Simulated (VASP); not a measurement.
# Re2C (P6_3/mmc) in VASP: notebook

Runs on Re2C. Level: r2SCAN. Tasks: single point.

Everything below comes from runs of VASP 6.6.1. Logs are shortened: lines on timing, memory, paths and dates and some standing lists are left out, and cuts for length are marked.

## 1. The cell of the first run

It takes space group P6_3/mmc (No. 194, hexagonal). Conventional cell: a = 2.718 Å, b = 2.718 Å, c = 9.503 Å, α = 90.00°, β = 90.00°, γ = 120.00°. Re (site symmetry 3m) has 3 C at 2.07 Å and 10 Re at 2.58 to 2.72 Å within 2.8 Å. Within 2.8 Å of C (site symmetry -6m2) lie 6 Re at 2.07 Å and 6 C at 2.72 Å.

## 2. Single point, r2SCAN (10.13 Å³/atom)

File POSCAR:

```
Re2C
1.0
    2.7177385873      0.0000000000      0.0000000000
   -1.3588692936      2.3536306574      0.0000000000
    0.0000000000      0.0000000000      9.5028221583
Re C
4 2
Direct
    0.3333333333      0.6666666667      0.6078314739
    0.6666666667      0.3333333333      0.1078314739
    0.6666666667      0.3333333333      0.3921685261
    0.3333333333      0.6666666667      0.8921685261
    0.3333333333      0.6666666667      0.2500000000
    0.6666666667      0.3333333333      0.7500000000
```

File INCAR.step1:

```
PREC     = Accurate       # precision mode
ENCUT    = 520            # plane-wave cutoff, eV
ISMEAR   = 0              # smearing method
SIGMA    = 0.1            # smearing width, eV
LREAL    = False          # projectors in reciprocal space
LASPH    = True           # aspherical terms in the spheres
NELM     = 100            # most SCF steps
NBANDS   = 27             # bands
GGA      = PE             # functional
ALGO     = Normal         # electronic algorithm
EDIFF    = 1E-4           # SCF threshold, eV
LWAVE    = True           # write WAVECAR
LCHARG   = False          # write CHGCAR
```

File INCAR.step2:

```
PREC     = Accurate       # precision mode
ENCUT    = 520            # plane-wave cutoff, eV
EDIFF    = 1E-6           # SCF threshold, eV
ISMEAR   = 0              # smearing method
SIGMA    = 0.1            # smearing width, eV
LREAL    = False          # projectors in reciprocal space
LASPH    = True           # aspherical terms in the spheres
NELM     = 100            # most SCF steps
ALGO     = Normal         # electronic algorithm
ISIF     = 2              # what is computed and relaxed
LWAVE    = False          # write WAVECAR
LCHARG   = False          # write CHGCAR
METAGGA  = R2SCAN         # meta-GGA
LMIXTAU  = True         
NBANDS   = 27             # bands
ISTART   = 1
```

File KPOINTS:

```
Automatic mesh
0
Gamma
  15 15 4
```

Potentials or basis: VASP PAW PBE potentials, release 64 (Re, C).

On the command line:

```bash
$ cat potpaw_PBE.64/Re/POTCAR potpaw_PBE.64/C/POTCAR > POTCAR
$ cp INCAR.step1 INCAR
$ mpirun -np 1 vasp_std > vasp.out
$ cp INCAR.step2 INCAR
$ mpirun -np 1 vasp_std > vasp.out
```

OUTCAR:

```text
PREC = Accurate
   ENCUT = 520
   EDIFF = 1E-6
   ISMEAR = 0
   LREAL = False
   LASPH = True
   NELM = 100
   ISIF = 2
   METAGGA = R2SCAN
   ISTART = 1

 ion  position               nearest neighbor table
   1  0.333  0.667  0.608-   6 2.07   6 2.07   6 2.07   3 2.58   3 2.58   3 2.58   4 2.70
   2  0.667  0.333  0.108-   5 2.07   5 2.07   5 2.07   4 2.58   4 2.58   4 2.58   3 2.70
   3  0.667  0.333  0.392-   5 2.07   5 2.07   5 2.07   1 2.58   1 2.58   1 2.58   2 2.70
   4  0.333  0.667  0.892-   6 2.07   6 2.07   6 2.07   2 2.58   2 2.58   2 2.58   1 2.70
   5  0.333  0.667  0.250-   2 2.07   3 2.07   2 2.07   3 2.07   2 2.07   3 2.07
   6  0.667  0.333  0.750-   1 2.07   4 2.07   1 2.07   4 2.07   1 2.07   4 2.07

  LATTYP: Found a hexagonal cell.
 ALAT       =     2.7177385873
 C/A-ratio  =     3.4965916894

  Lattice vectors:

 A1 = (   2.7177385873,   0.0000000000,   0.0000000000)
 A2 = (  -1.3588692936,   2.3536306574,   0.0000000000)
 A3 = (   0.0000000000,   0.0000000000,   9.5028221583)

Analysis of symmetry for initial positions (statically):
=====================================================================
 Subroutine PRICEL returns:
 Original cell was already a primitive cell.

 Routine SETGRP: Setting up the symmetry group for a
 hexagonal supercell.

 Subroutine GETGRP returns: Found 24 space group operations
 (whereof 12 operations were pure point group operations)
 out of a pool of 24 trial point group operations.

The static configuration has the point symmetry D_3d.
 The point group associated with its full space group is D_6h.

Analysis of symmetry for dynamics (positions and initial velocities):
=====================================================================
 Subroutine PRICEL returns:
 Original cell was already a primitive cell.

 Routine SETGRP: Setting up the symmetry group for a
 hexagonal supercell.

 Subroutine GETGRP returns: Found 24 space group operations
 (whereof 12 operations were pure point group operations)
 out of a pool of 24 trial point group operations.

The dynamic configuration has the point symmetry D_3d.
 The point group associated with its full space group is D_6h.

 Subroutine INISYM returns: Found 24 space group operations
 (whereof 12 operations are pure point group operations),
 and found     1 'primitive' translations

----------------------------------------------------------------------------------------

                                     Primitive cell

  volume of cell :      60.7853

  direct lattice vectors                    reciprocal lattice vectors
     2.717738587  0.000000000  0.000000000     0.367952976  0.212437749  0.000000000
    -1.358869294  2.353630657  0.000000000     0.000000000  0.424875499  0.000000000
     0.000000000  0.000000000  9.502822158     0.000000000  0.000000000  0.105231897

  length of vectors
     2.717738587  2.717738587  9.502822158     0.424875499  0.424875499  0.105231897

  position of ions in fractional coordinates (direct lattice)
     0.333333333  0.666666667  0.607831474
     0.666666667  0.333333333  0.107831474
     0.666666667  0.333333333  0.392168526
     0.333333333  0.666666667  0.892168526
     0.333333333  0.666666667  0.250000000
     0.666666667  0.333333333  0.750000000

  ion indices of the primitive-cell ions
   primitive index   ion index
                 1           1
                 2           2
                 3           3
                 4           4
                 5           5
                 6           6

----------------------------------------------------------------------------------------

 KPOINTS: Automatic mesh

Automatic generation of k-mesh.
 Grid dimensions read from file:
 generate k-points for:   15   15    4

 Generating k-lattice:

  Cartesian coordinates                     Fractional coordinates (reciprocal lattice)
     0.024530198  0.014162517  0.000000000     0.066666667  0.000000000  0.000000000
     0.000000000  0.028325033  0.000000000     0.000000000  0.066666667  0.000000000
     0.000000000  0.000000000  0.026307974     0.000000000  0.000000000  0.250000000

  Length of vectors
     0.028325033  0.028325033  0.026307974

  Shift w.r.t. Gamma in fractional coordinates (k-lattice)
     0.000000000  0.000000000  0.000000000

 Subroutine IBZKPT returns following result:
 ===========================================

 Found     81 irreducible k-points:

 Following reciprocal coordinates:
            Coordinates               Weight
  0.000000  0.000000  0.000000      1.000000
  0.066667 -0.000000  0.000000      6.000000
  0.133333  0.000000  0.000000      6.000000
  0.200000 -0.000000  0.000000      6.000000
  0.266667  0.000000  0.000000      6.000000
  0.333333 -0.000000  0.000000      6.000000
[... 16 lines left out ...]
  0.333333  0.200000  0.000000     12.000000
  0.400000  0.200000  0.000000      6.000000
 [... further k-points ...]
   k-points           NKPTS =     81   k-points in BZ     NKDIM =     81   number of bands    NBANDS=     27
   number of dos      NEDOS =    301   number of ions     NIONS =      6
   total plane-waves  NPLWV =  28800
   dimension x,y,z NGX =    20 NGY =   20 NGZ =   72
   dimension x,y,z NGXF=    40 NGYF=   40 NGZF=  144
   ions per type =               4   2
   NGX,Y,Z   is equivalent  to a cutoff of  12.23, 12.23, 12.60 a.u.
   NGXF,Y,Z  is equivalent  to a cutoff of  24.47, 24.47, 25.19 a.u.
 SYSTEM =  unknown system
   PREC   = accura    normal or accurate (medium, high low for compatibility)
   ISTART =      1    job   : 0-new  1-cont  2-samecut
   ICHARG =      0    charge: 1-file 2-atom 10-const
   ISPIN  =      1    spin polarized calculation?
   LNONCOLLINEAR =      F non collinear calculations
   LSORBIT =      F    spin-orbit coupling
   LASPH  =      T    aspherical Exc in radial PAW
   ENCUT  =  520.0 eV  38.22 Ry    6.18 a.u.   5.05  5.05 17.67*2*pi/ulx,y,z
   NELM   =    100;   NELMIN=  2; NELMDL=  0     # of ELM steps
   EDIFF  = 0.1E-05   stopping-criterion for ELM
   LREAL  =      F    real-space projection
   EDIFFG = 0.1E-04   stopping-criterion for IOM
   NSW    =      0    number of steps for IOM
   IBRION =     -1    ionic relax: 0-MD 1-quasi-New 2-CG
   NFREE  =      0    steps in history (QN), initial steepest desc. (CG)
   ISIF   =      2    stress and relaxation
   ISYM   =      2    0-nonsym 1-usesym 2-fastsym
   POTIM  = 0.5000    time-step for ionic-motion
   TEBEG  =    0.0;   TEEND  =   0.0 temperature during run
   PSTRESS=    0.0 pullay stress
   NELECT =      36.0000    total number of electrons
   NUPDOWN=      -1.0000    fix difference up-down
   EMIN   =  10.00;   EMAX   =-10.00  energy-range for DOS
   EFERMI =   0.00;   METHOD = LEGACY
   ISMEAR =     0;   SIGMA  =   0.10  broadening in eV -4-tet -1-fermi 0-gaus
   EFERMI_NEDOS =   21; number of points for ismear=-14 and -15
   IALGO  =     38    algorithm
   IMIX   =      4    mixing-type and parameters
     AMIX     =   0.40;   BMIX     =  1.00
     AMIX_MAG =   1.60;   BMIX_MAG =  1.00
  volume/ion in A,a.u.               =      10.13        68.37
  Fermi-wavevector in a.u.,A,eV,Ry     =   1.374810  2.598015 25.716420  1.890104
  Thomas-Fermi vector in A             =   2.500203
   LORBIT       =      0    0 simple, 1 ext, 2 COOP (PROOUT), +10 PAW based schemes
   METAGGA = R2SCAN    functional components
   LHFCALC =     F    Hartree Fock is set to
   AEXX    =    0.0000 exact exchange contribution
   IVDW    =     0    specifies the selected vdW correction
   LEPSILON=     F    determine dielectric tensor
   LRPA    =     F    only Hartree local field effects (RPA)
 non-spin polarized calculation
 Gauss-broadening in eV      SIGMA  =   0.10
  energy-cutoff  :      520.00
  volume of cell :       60.79
 maximum number of plane-waves:      1668
   NGX = 11   NGY = 11   NGZ = 35

 number of electron      35.9999999 magnetization

 Free energy of the ion-electron system (eV)
  ---------------------------------------------------
  ext. energy  EPLUGINS =         0.00000000
  ---------------------------------------------------
  free energy    TOTEN  =      -228.22822331 eV

  energy without entropy =     -228.22400352  energy(sigma->0) =     -228.22611342

 E-fermi :  10.4615     XC(G=0): -15.7776

 val. band max:       10.4307708866   @ k =   0.2667   0.1333   0.0000
 cond. band min:      10.4929587545   @ k =   0.2000   0.0667   0.5000
 fundamental gap:      0.0621878679
 Fermi energy:        10.4615010024

 k-point     1 :       0.0000    0.0000    0.0000
  band No.  band energies     occupation
      1      -5.9888      2.00000
      2      -5.1180      2.00000
      3      -0.6274      2.00000
      4       0.6446      2.00000
      5       3.1162      2.00000
      6       4.1905      2.00000
[... 19 lines left out ...]
     26      13.7212      0.00000
     27      15.3605      0.00000

 k-point     2 :       0.0667   -0.0000    0.0000
  band No.  band energies     occupation
      1      -5.8637      2.00000
      2      -5.0424      2.00000
      3      -0.4202      2.00000
      4       0.8202      2.00000
      5       3.2278      2.00000
      6       4.0830      2.00000
[... 19 lines left out ...]
     26      14.1934      0.00000
     27      15.3573      0.00000

 k-point     3 :       0.1333    0.0000    0.0000
  band No.  band energies     occupation
      1      -5.5102      2.00000
      2      -4.8324      2.00000
      3       0.1659      2.00000
      4       1.2939      2.00000
      5       3.3491      2.00000
      6       3.7187      2.00000
[... 594 lines left out ...]
      1      -3.1559      2.00000
      2      -2.9411      2.00000
      3       1.3239      2.00000
      4       1.7025      2.00000
      5       2.6892      2.00000
      6       3.0452      2.00000
[... 19 lines left out ...]
     26      16.0127      0.00000
     27      16.9559      0.00000

 k-point    24 :       0.4000    0.2000    0.0000
  band No.  band energies     occupation
      1      -3.0706      2.00000
      2      -2.8237      2.00000
      3       1.1795      2.00000
      4       1.5170      2.00000
      5       2.6016      2.00000
      6       3.3436      2.00000
[... 19 lines left out ...]
     26      16.3287      0.00000
     27      17.3926      0.00000

 [... further k-points ...]

------------------------ aborting loop because EDIFF is reached ----------------------------------------

  FORCE on cell =-STRESS in cart. coord.  units (eV):
  Direction    XX          YY          ZZ          XY          YZ          ZX
  --------------------------------------------------------------------------------------
  -------------------------------------------------------------------------------------
  Total       28.6903206     28.6903206     28.9744045      0.0000000      0.0000000      0.0000000
  in kB      756.2186590    756.2186589    763.7065343      0.0000000      0.0000000      0.0000000
  external PRESSURE =     758.7146174 kB  Pullay stress =       0.0000000 kB

 VOLUME and BASIS-vectors are now :
 -----------------------------------------------------------------------------
  energy-cutoff  :      520.00
  volume of cell :       60.79
      direct lattice vectors                 reciprocal lattice vectors
     2.717738587  0.000000000  0.000000000     0.367952976  0.212437749  0.000000000
    -1.358869294  2.353630657  0.000000000     0.000000000  0.424875499  0.000000000
     0.000000000  0.000000000  9.502822158     0.000000000  0.000000000  0.105231897

 POSITION                                       TOTAL-FORCE (eV/Angst)
 -----------------------------------------------------------------------------------
     -0.00000      1.56909      5.77611        -0.000000      0.000000     -0.295987
      1.35887      0.78454      1.02470         0.000000      0.000000     -0.295987
      1.35887      0.78454      3.72671         0.000000     -0.000000      0.295987
     -0.00000      1.56909      8.47812         0.000000      0.000000      0.295987
     -0.00000      1.56909      2.37571        -0.000000      0.000000      0.000000
      1.35887      0.78454      7.12712         0.000000     -0.000000      0.000000
 -----------------------------------------------------------------------------------
    total drift:                               -0.000000      0.000000     -0.000000

  FREE ENERGIE OF THE ION-ELECTRON SYSTEM (eV)
  ---------------------------------------------------
  free  energy   TOTEN  =      -228.2282233090 eV

  energy  without entropy=     -228.2240035245  energy(sigma->0) =     -228.22611342
```

Wall time 7.7 min (1 thread of Intel Xeon Platinum 8488C (Sapphire Rapids), shared host); peak memory 0.26 GiB.

Results:

* Free energy: -228.2282 eV
* Pressure: 75.9 GPa
* Largest force: 0.296 eV/Å
* Band gap on the k mesh: zero (bands 18 and 19 overlap by 4.10 eV)

Forces on the atoms (eV/Å):
```
Re   0.000  0.000 -0.296
Re   0.000  0.000 -0.296
Re   0.000  0.000  0.296
Re   0.000  0.000  0.296
C    0.000  0.000  0.000
C    0.000  0.000  0.000
```

Levels at points of the mesh, in eV from the Fermi level:
```tsv
k point	band 14	band 15	band 16	band 17	band 18	band 19	band 20	band 21	band 22	band 23
(0.00, 0.00, 0.00)	-2.38	-2.38	-2.34	-2.34	-2.09	0.16	0.54	0.54	0.75	0.75
(0.00, 0.00, 0.50)	-2.60	-2.60	-2.60	-1.28	-1.28	-1.28	-1.28	0.92	0.92	2.42
```

Caveat: the cell stands under pressure; the PAW data sets were made with another functional, which shifts forces and pressure a little; spin-orbit coupling is left out, which moves the levels of the heavy elements.

## 3. Single point, r2SCAN (10.48 Å³/atom)

This run uses another cell than the first one, of 10.48 Å³/atom.

File POSCAR:

```
Re2C
1.0
    2.7507626549      0.0000000000      0.0000000000
   -1.3753813275      2.3822303389      0.0000000000
    0.0000000000      0.0000000000      9.5922490024
Re C
4 2
Direct
    0.3333333333      0.6666666667      0.6079331831
    0.6666666667      0.3333333333      0.1079331831
    0.6666666667      0.3333333333      0.3920668169
    0.3333333333      0.6666666667      0.8920668169
    0.3333333333      0.6666666667      0.2500000000
    0.6666666667      0.3333333333      0.7500000000
```

File INCAR.step1:

```
PREC = Accurate ; ENCUT = 520
ISMEAR = 0 ; SIGMA = 0.1
LREAL = F ; LASPH = T
NELM = 60 ; NBANDS = 27
GGA = PE ; ALGO = Normal
EDIFF = 1E-4 ; LWAVE = T
LCHARG = F
```

File INCAR.step2:

```
PREC = Accurate ; ENCUT = 520
EDIFF = 1E-7 ; ISMEAR = 0
SIGMA = 0.1 ; LREAL = F
LASPH = T ; NELM = 60
ALGO = Normal ; ISIF = 2
LWAVE = F ; LCHARG = T
METAGGA = R2SCAN ; LMIXTAU = T
LELF = T ; LVHAR = T
NBANDS = 27 ; ISTART = 1
```

KPOINTS is that of step 2.

Potentials or basis: VASP PAW PBE potentials, release 64 (Re, C).

On the command line:

```bash
$ cat potpaw_PBE.64/Re/POTCAR potpaw_PBE.64/C/POTCAR > POTCAR
$ cp INCAR.step1 INCAR
$ mpirun -np 1 vasp_std > vasp.out
$ cp INCAR.step2 INCAR
$ mpirun -np 1 vasp_std > vasp.out
```

Wall time 6.5 min (1 thread of Intel Xeon Platinum 8488C (Sapphire Rapids), shared host); peak memory 0.25 GiB.

Results (log left out):

| Property | Result |
| --- | --- |
| Free energy | -229.0550 eV |
| Pressure | 52.6 GPa |
| Largest force | 0.264 eV/Å |
| Band gap on the k mesh | zero (bands 18 and 19 overlap by 3.86 eV) |

Forces on the atoms (eV/Å):
```
Re   0.000  0.000 -0.264
Re   0.000  0.000 -0.264
Re   0.000  0.000  0.264
Re   0.000  0.000  0.264
C    0.000  0.000  0.000
C    0.000  0.000  0.000
```

Stress tensor (GPa, compression positive):
```
52.40  0.00  0.00
 0.00 52.40  0.00
 0.00  0.00 53.03
```

Levels at points of the mesh, in eV from the Fermi level:
```tsv
k point	band 16	band 17	band 18	band 19	band 20	band 21
(0.00, 0.00, 0.00)	-2.23	-2.23	-2.05	0.24	0.51	0.51
(0.00, 0.00, 0.50)	-2.48	-1.23	-1.23	-1.23	-1.23	0.96
```

Caveat: the cell stands under pressure; the PAW data sets were made with another functional, which shifts forces and pressure a little; spin-orbit coupling is left out, which moves the levels of the heavy elements.

(Continued in part 2 of 2.)
